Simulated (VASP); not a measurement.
Input of a VASP 6.6.1 run:

The input INCAR:

```
SYSTEM = SnPt
PREC = Accurate
ENCUT = 520
EDIFF = 1E-6
ISMEAR = 0
SIGMA = 0.1
LREAL = .FALSE.
LASPH = .TRUE.
NELM = 100
ALGO = Fast
ISIF = 2
LWAVE = .FALSE.
LCHARG = .FALSE.
GGA = PE
IVDW = 12
NBANDS = 32
```

File KPOINTS:

```
Automatic mesh
0
G
  12 12 8
  0 0 0
```

POSCAR

```
SnPt
1.0
    4.1315920162      0.0000000000      0.0000000000
   -2.0657960081      3.5780636441      0.0000000000
    0.0000000000      0.0000000000      5.4666333005
Sn Pt
2 2
Direct
    0.3333333333      0.6666666667      0.2500000000
    0.6666666667      0.3333333333      0.7500000000
    0.0000000000      0.0000000000      0.0000000000
    0.0000000000      0.0000000000      0.5000000000
```

Potentials or basis: VASP PAW PBE potentials, release 64 (Sn_d, Pt).

Launch:

```bash
$ cat potpaw_PBE.64/Sn_d/POTCAR potpaw_PBE.64/Pt/POTCAR > POTCAR
$ mpirun -np 1 vasp_std > vasp.out
```

Question: Predict the pressure.

Answer: -0.1 GPa.

Question: Predict the band gap on the k mesh.

Answer: None (metal or under the smearing width).

Caveat: pairwise dispersion overbinds metals, which lowers pressure and volume. Spin-orbit coupling is left out, which matters for the levels of Pt.

The PBE+D3(BJ) single point behind this (4 atoms in its input) needed 2.2 min (wall time) on one MPI rank of Intel Xeon Platinum 8488C (Sapphire Rapids). The host was shared with other jobs, which can slow a run.
